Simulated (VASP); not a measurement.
# BaAs2Ru2 (I4/mmm) in VASP: a series of runs

Runs on BaAs2Ru2. Level: PBEsol. Tasks: single point.

All numbers are computed with VASP 6.6.1; they aren't measurements. Logs are shortened: lines on timing, memory, paths and dates and some standing lists are left out, and cuts for length are marked.

## (1) The cell of the first run

The structure is tetragonal, space group I4/mmm (No. 139). Conventional cell: a = 4.163 Å, b = 4.163 Å, c = 12.297 Å, α = 90.00°, β = 90.00°, γ = 90.00°. Ba (site symmetry 4/mmm) has 10 As at 3.47 to 4.30 Å and 8 Ru at 3.71 Å and 4 Ba at 4.16 Å within 4.6 Å. Within 3.2 Å of As (site symmetry 4mm) lie 4 Ru at 2.42 Å. Ru (site symmetry -4m2) has 4 As at 2.42 Å and 4 Ru at 2.94 Å within 3.2 Å.

## (2) Single point, PBEsol (21.31 Å³/atom)

Contents of INCAR:

```
SYSTEM = BaAs2Ru2
  PREC = Accurate
  ENCUT = 520
  EDIFF = 1E-6
  ISMEAR = 0
  SIGMA = 0.1
  LREAL = .FALSE.
  LASPH = .TRUE.
  NELM = 100
  ALGO = Fast
  ISIF = 2
  LWAVE = .FALSE.
  LCHARG = .TRUE.
  GGA = PS
  LELF = .TRUE.
  LVHAR = .TRUE.
  NBANDS = 32
```

Contents of KPOINTS:

```
Automatic mesh
0
G
  12 12 12
  0 0 0
```

Contents of POSCAR:

```
BaAs2Ru2
1.0
   -2.0815374183      2.0815374183      6.1486655786
    2.0815374183     -2.0815374183      6.1486655786
    2.0815374183      2.0815374183     -6.1486655786
Ba As Ru
1 2 2
Direct
    0.0000000000      0.0000000000      0.0000000000
    0.6500868098      0.6500868098      0.0000000000
    0.3499131902      0.3499131902      0.0000000000
    0.7500000000      0.2500000000      0.5000000000
    0.2500000000      0.7500000000      0.5000000000
```

Potentials or basis: VASP PAW PBE potentials, release 64 (Ba_sv, As, Ru_pv).

On the command line:

```bash
$ cat potpaw_PBE.64/Ba_sv/POTCAR potpaw_PBE.64/As/POTCAR potpaw_PBE.64/Ru_pv/POTCAR > POTCAR
$ mpirun -np 1 vasp_std > vasp.out
```

OUTCAR:

```text
SYSTEM = BaAs2Ru2
   PREC = Accurate
   ENCUT = 520
   EDIFF = 1E-6
   ISMEAR = 0
   LREAL = .FALSE.
   LASPH = .TRUE.
   NELM = 100
   ISIF = 2
   GGA = PS

 ion  position               nearest neighbor table
   1  0.000  0.000  0.000-   2 3.47   2 3.47   2 3.47   3 3.47   2 3.47   3 3.47   3 3.47   3 3.47
                             5 3.71   4 3.71   5 3.71   4 3.71   4 3.71   4 3.71   5 3.71   5 3.71
   2  0.650  0.650  0.000-   5 2.42   4 2.42   4 2.42   5 2.42   1 3.47   1 3.47   1 3.47   1 3.47

   3  0.350  0.350  0.000-   4 2.42   5 2.42   5 2.42   4 2.42   1 3.47   1 3.47   1 3.47   1 3.47

   4  0.750  0.250  0.500-   3 2.42   2 2.42   3 2.42   2 2.42   5 2.94   5 2.94   5 2.94   5 2.94
                             1 3.71   1 3.71   1 3.71   1 3.71
   5  0.250  0.750  0.500-   3 2.42   2 2.42   3 2.42   2 2.42   4 2.94   4 2.94   4 2.94   4 2.94
                             1 3.71   1 3.71   1 3.71   1 3.71

  LATTYP: Found a body centered tetragonal cell.
 ALAT       =     4.1630748366
 C/A-ratio  =     2.9539058604

  Lattice vectors:

 A1 = (  -2.0815374183,   2.0815374183,   6.1486655786)
 A2 = (   2.0815374183,  -2.0815374183,   6.1486655786)
 A3 = (   2.0815374183,   2.0815374183,  -6.1486655786)

Analysis of symmetry for initial positions (statically):
=====================================================================
 Subroutine PRICEL returns:
 Original cell was already a primitive cell.

 Routine SETGRP: Setting up the symmetry group for a
 body centered tetragonal supercell.

 Subroutine GETGRP returns: Found 16 space group operations
 (whereof 16 operations were pure point group operations)
 out of a pool of 16 trial point group operations.

The static configuration has the point symmetry D_4h.

Analysis of symmetry for dynamics (positions and initial velocities):
=====================================================================
 Subroutine PRICEL returns:
 Original cell was already a primitive cell.

 Routine SETGRP: Setting up the symmetry group for a
 body centered tetragonal supercell.

 Subroutine GETGRP returns: Found 16 space group operations
 (whereof 16 operations were pure point group operations)
 out of a pool of 16 trial point group operations.

The dynamic configuration has the point symmetry D_4h.

 Subroutine INISYM returns: Found 16 space group operations
 (whereof 16 operations are pure point group operations),
 and found     1 'primitive' translations

[... 104 lines left out ...]
   IBRION =     -1    ionic relax: 0-MD 1-quasi-New 2-CG
   NFREE  =      0    steps in history (QN), initial steepest desc. (CG)
   ISIF   =      2    stress and relaxation
   ISYM   =      2    0-nonsym 1-usesym 2-fastsym
   POTIM  = 0.5000    time-step for ionic-motion
   TEBEG  =    0.0;   TEEND  =   0.0 temperature during run
   PSTRESS=    0.0 pullay stress
   NELECT =      48.0000    total number of electrons
   NUPDOWN=      -1.0000    fix difference up-down
   EMIN   =  10.00;   EMAX   =-10.00  energy-range for DOS
   EFERMI =   0.00;   METHOD = LEGACY
   ISMEAR =     0;   SIGMA  =   0.10  broadening in eV -4-tet -1-fermi 0-gaus
   EFERMI_NEDOS =   21; number of points for ismear=-14 and -15
   IALGO  =     68    algorithm
   IMIX   =      4    mixing-type and parameters
     AMIX     =   0.40;   BMIX     =  1.00
     AMIX_MAG =   1.60;   BMIX_MAG =  1.00
  volume/ion in A,a.u.               =      21.31       143.83
  Fermi-wavevector in a.u.,A,eV,Ry     =   1.254928  2.371470 21.427057  1.574844
  Thomas-Fermi vector in A             =   2.388709
   LORBIT       =      0    0 simple, 1 ext, 2 COOP (PROOUT), +10 PAW based schemes
   GGA     = PS    functional components
   LHFCALC =     F    Hartree Fock is set to
   AEXX    =    0.0000 exact exchange contribution
   IVDW    =     0    specifies the selected vdW correction
   LEPSILON=     F    determine dielectric tensor
   LRPA    =     F    only Hartree local field effects (RPA)
 non-spin polarized calculation
 RMM-DIIS sequential band-by-band and
 Gauss-broadening in eV      SIGMA  =   0.10
  energy-cutoff  :      520.00
  volume of cell :      106.56
 maximum number of plane-waves:      2887
 NGX is ok and might be reduce to    54
   NGX = 25   NGY = 25   NGZ = 25

 number of electron      48.0000003 magnetization

 Free energy of the ion-electron system (eV)
  ---------------------------------------------------
  ext. energy  EPLUGINS =         0.00000000
  ---------------------------------------------------
  free energy    TOTEN  =       -36.07253034 eV

  energy without entropy =      -36.06458533  energy(sigma->0) =      -36.06855784

 E-fermi :   6.4497     XC(G=0): -10.9120

 val. band max:        6.4462822748   @ k =  -0.4167   0.4167   0.0000
 cond. band min:       6.4524651637   @ k =  -0.4167   0.5000   0.0833
 fundamental gap:      0.0061828889
 Fermi energy:         6.4497301045

 k-point     1 :       0.0000    0.0000    0.0000
  band No.  band energies     occupation
      1     -36.0085      2.00000
      2     -36.0085      2.00000
      3     -35.7933      2.00000
      4     -35.7933      2.00000
      5     -35.7250      2.00000
      6     -35.6681      2.00000
[... 829 lines left out ...]
     31      10.8216      0.00000
     32      11.2649      0.00000

 [... further k-points ...]

------------------------ aborting loop because EDIFF is reached ----------------------------------------

  FORCE on cell =-STRESS in cart. coord.  units (eV):
  Direction    XX          YY          ZZ          XY          YZ          ZX
  --------------------------------------------------------------------------------------
  -------------------------------------------------------------------------------------
  Total       -1.0492876     -1.0492876     -1.0367098      0.0000000      0.0000000     -0.0000000
  in kB      -15.7759607    -15.7759607    -15.5868544      0.0000000      0.0000000     -0.0000000
  external PRESSURE =     -15.7129253 kB  Pullay stress =       0.0000000 kB

 VOLUME and BASIS-vectors are now :
 -----------------------------------------------------------------------------
  energy-cutoff  :      520.00
  volume of cell :      106.56
      direct lattice vectors                 reciprocal lattice vectors
    -2.081537418  2.081537418  6.148665579     0.000000000  0.240207068  0.081318457
     2.081537418 -2.081537418  6.148665579     0.240207068  0.000000000  0.081318457
     2.081537418  2.081537418 -6.148665579     0.240207068  0.240207068  0.000000000

 POSITION                                       TOTAL-FORCE (eV/Angst)
 -----------------------------------------------------------------------------------
      0.00000      0.00000      0.00000        -0.000000     -0.000000      0.000000
      0.00000      0.00000      7.99433        -0.000000     -0.000000     -0.009402
      0.00000      0.00000      4.30300         0.000000      0.000000      0.009402
      0.00000      2.08154      3.07433        -0.000000     -0.000000      0.000000
      2.08154      0.00000      3.07433        -0.000000     -0.000000      0.000000
 -----------------------------------------------------------------------------------
    total drift:                               -0.000000      0.000000      0.000000

  FREE ENERGIE OF THE ION-ELECTRON SYSTEM (eV)
  ---------------------------------------------------
  free  energy   TOTEN  =       -36.0725303392 eV

  energy  without entropy=      -36.0645853342  energy(sigma->0) =      -36.06855784
```

OSZICAR:

```text
N       E                     dE             d eps       ncg     rms          rms(c)
DAV:   1     0.414116600490E+03    0.41412E+03   -0.25782E+04 11000   0.143E+03
DAV:   2    -0.178218051084E+02   -0.43194E+03   -0.41177E+03 11960   0.375E+02
DAV:   3    -0.368640500208E+02   -0.19042E+02   -0.18580E+02 13912   0.746E+01
DAV:   4    -0.372501623204E+02   -0.38611E+00   -0.38522E+00 13600   0.903E+00
DAV:   5    -0.372588419178E+02   -0.86796E-02   -0.86770E-02 14288   0.118E+00    0.185E+01
RMM:   6    -0.364631207825E+02    0.79572E+00   -0.62624E+00 10526   0.131E+01    0.561E+00
RMM:   7    -0.361317355368E+02    0.33139E+00   -0.94322E-01 10828   0.548E+00    0.483E+00
RMM:   8    -0.360691653508E+02    0.62570E-01   -0.35446E-01 11849   0.306E+00    0.505E-01
RMM:   9    -0.360725838802E+02   -0.34185E-02   -0.65257E-02 13395   0.880E-01    0.248E-01
RMM:  10    -0.360723637769E+02    0.22010E-03   -0.10579E-02 14007   0.428E-01    0.134E-01
RMM:  11    -0.360724542007E+02   -0.90424E-04   -0.26212E-03 14375   0.177E-01    0.697E-02
RMM:  12    -0.360725136569E+02   -0.59456E-04   -0.70691E-04 15747   0.847E-02    0.257E-02
RMM:  13    -0.360725232360E+02   -0.95792E-05   -0.18654E-04 15198   0.398E-02    0.649E-03
RMM:  14    -0.360725287902E+02   -0.55541E-05   -0.62906E-05 15105   0.219E-02    0.616E-03
RMM:  15    -0.360725296833E+02   -0.89315E-06   -0.17870E-05 13661   0.121E-02    0.179E-03
RMM:  16    -0.360725303392E+02   -0.65584E-06   -0.60824E-06 10834   0.668E-03
   1 F= -.36072530E+02 E0= -.36068558E+02  d E =-.794501E-02
```

stdout:

```text
POSCAR found type information on POSCAR BaAsRu
 POSCAR found :  3 types and       5 ions
 scaLAPACK will be used
 -----------------------------------------------------------------------------
|                                                                             |
|                                                                             |
|     You enforced a specific xc type in the INCAR file but a different       |
|     I HOPE YOU KNOW WHAT YOU ARE DOING!                                     |
|                                                                             |
 -----------------------------------------------------------------------------

 LDA part: xc-table for (Slater+PW92), standard interpolation
 POSCAR, INCAR and KPOINTS ok, starting setup
 FFT: planning ... GRIDC
 FFT: planning ... GRID_SOFT
 FFT: planning ... GRID
 WAVECAR not read
 entering main loop
```

Wall time 40 min (1 thread of Oxide Virtual Turin-like, shared host); peak memory 0.77 GiB.

What came out:

| Property | Result |
| --- | --- |
| Free energy | -36.0725 eV |
| Pressure | -1.6 GPa |
| Largest force | 0.009 eV/Å |
| Band gap on the k mesh | zero (bands 24 and 25 overlap by 1.12 eV) |

Forces in eV/Å, atoms in the order of the input:
```
Ba   0.000  0.000  0.000
As   0.000  0.000 -0.009
As   0.000  0.000  0.009
Ru   0.000  0.000  0.000
Ru   0.000  0.000  0.000
```

Caveat: the PAW data sets were made with another functional, which shifts forces and pressure a little; spin-orbit coupling is left out, which moves the levels of the heavy elements.

[end of part 1 of 2]

The gap in the log of VASP goes by the Fermi energy; the results here count the filled bands.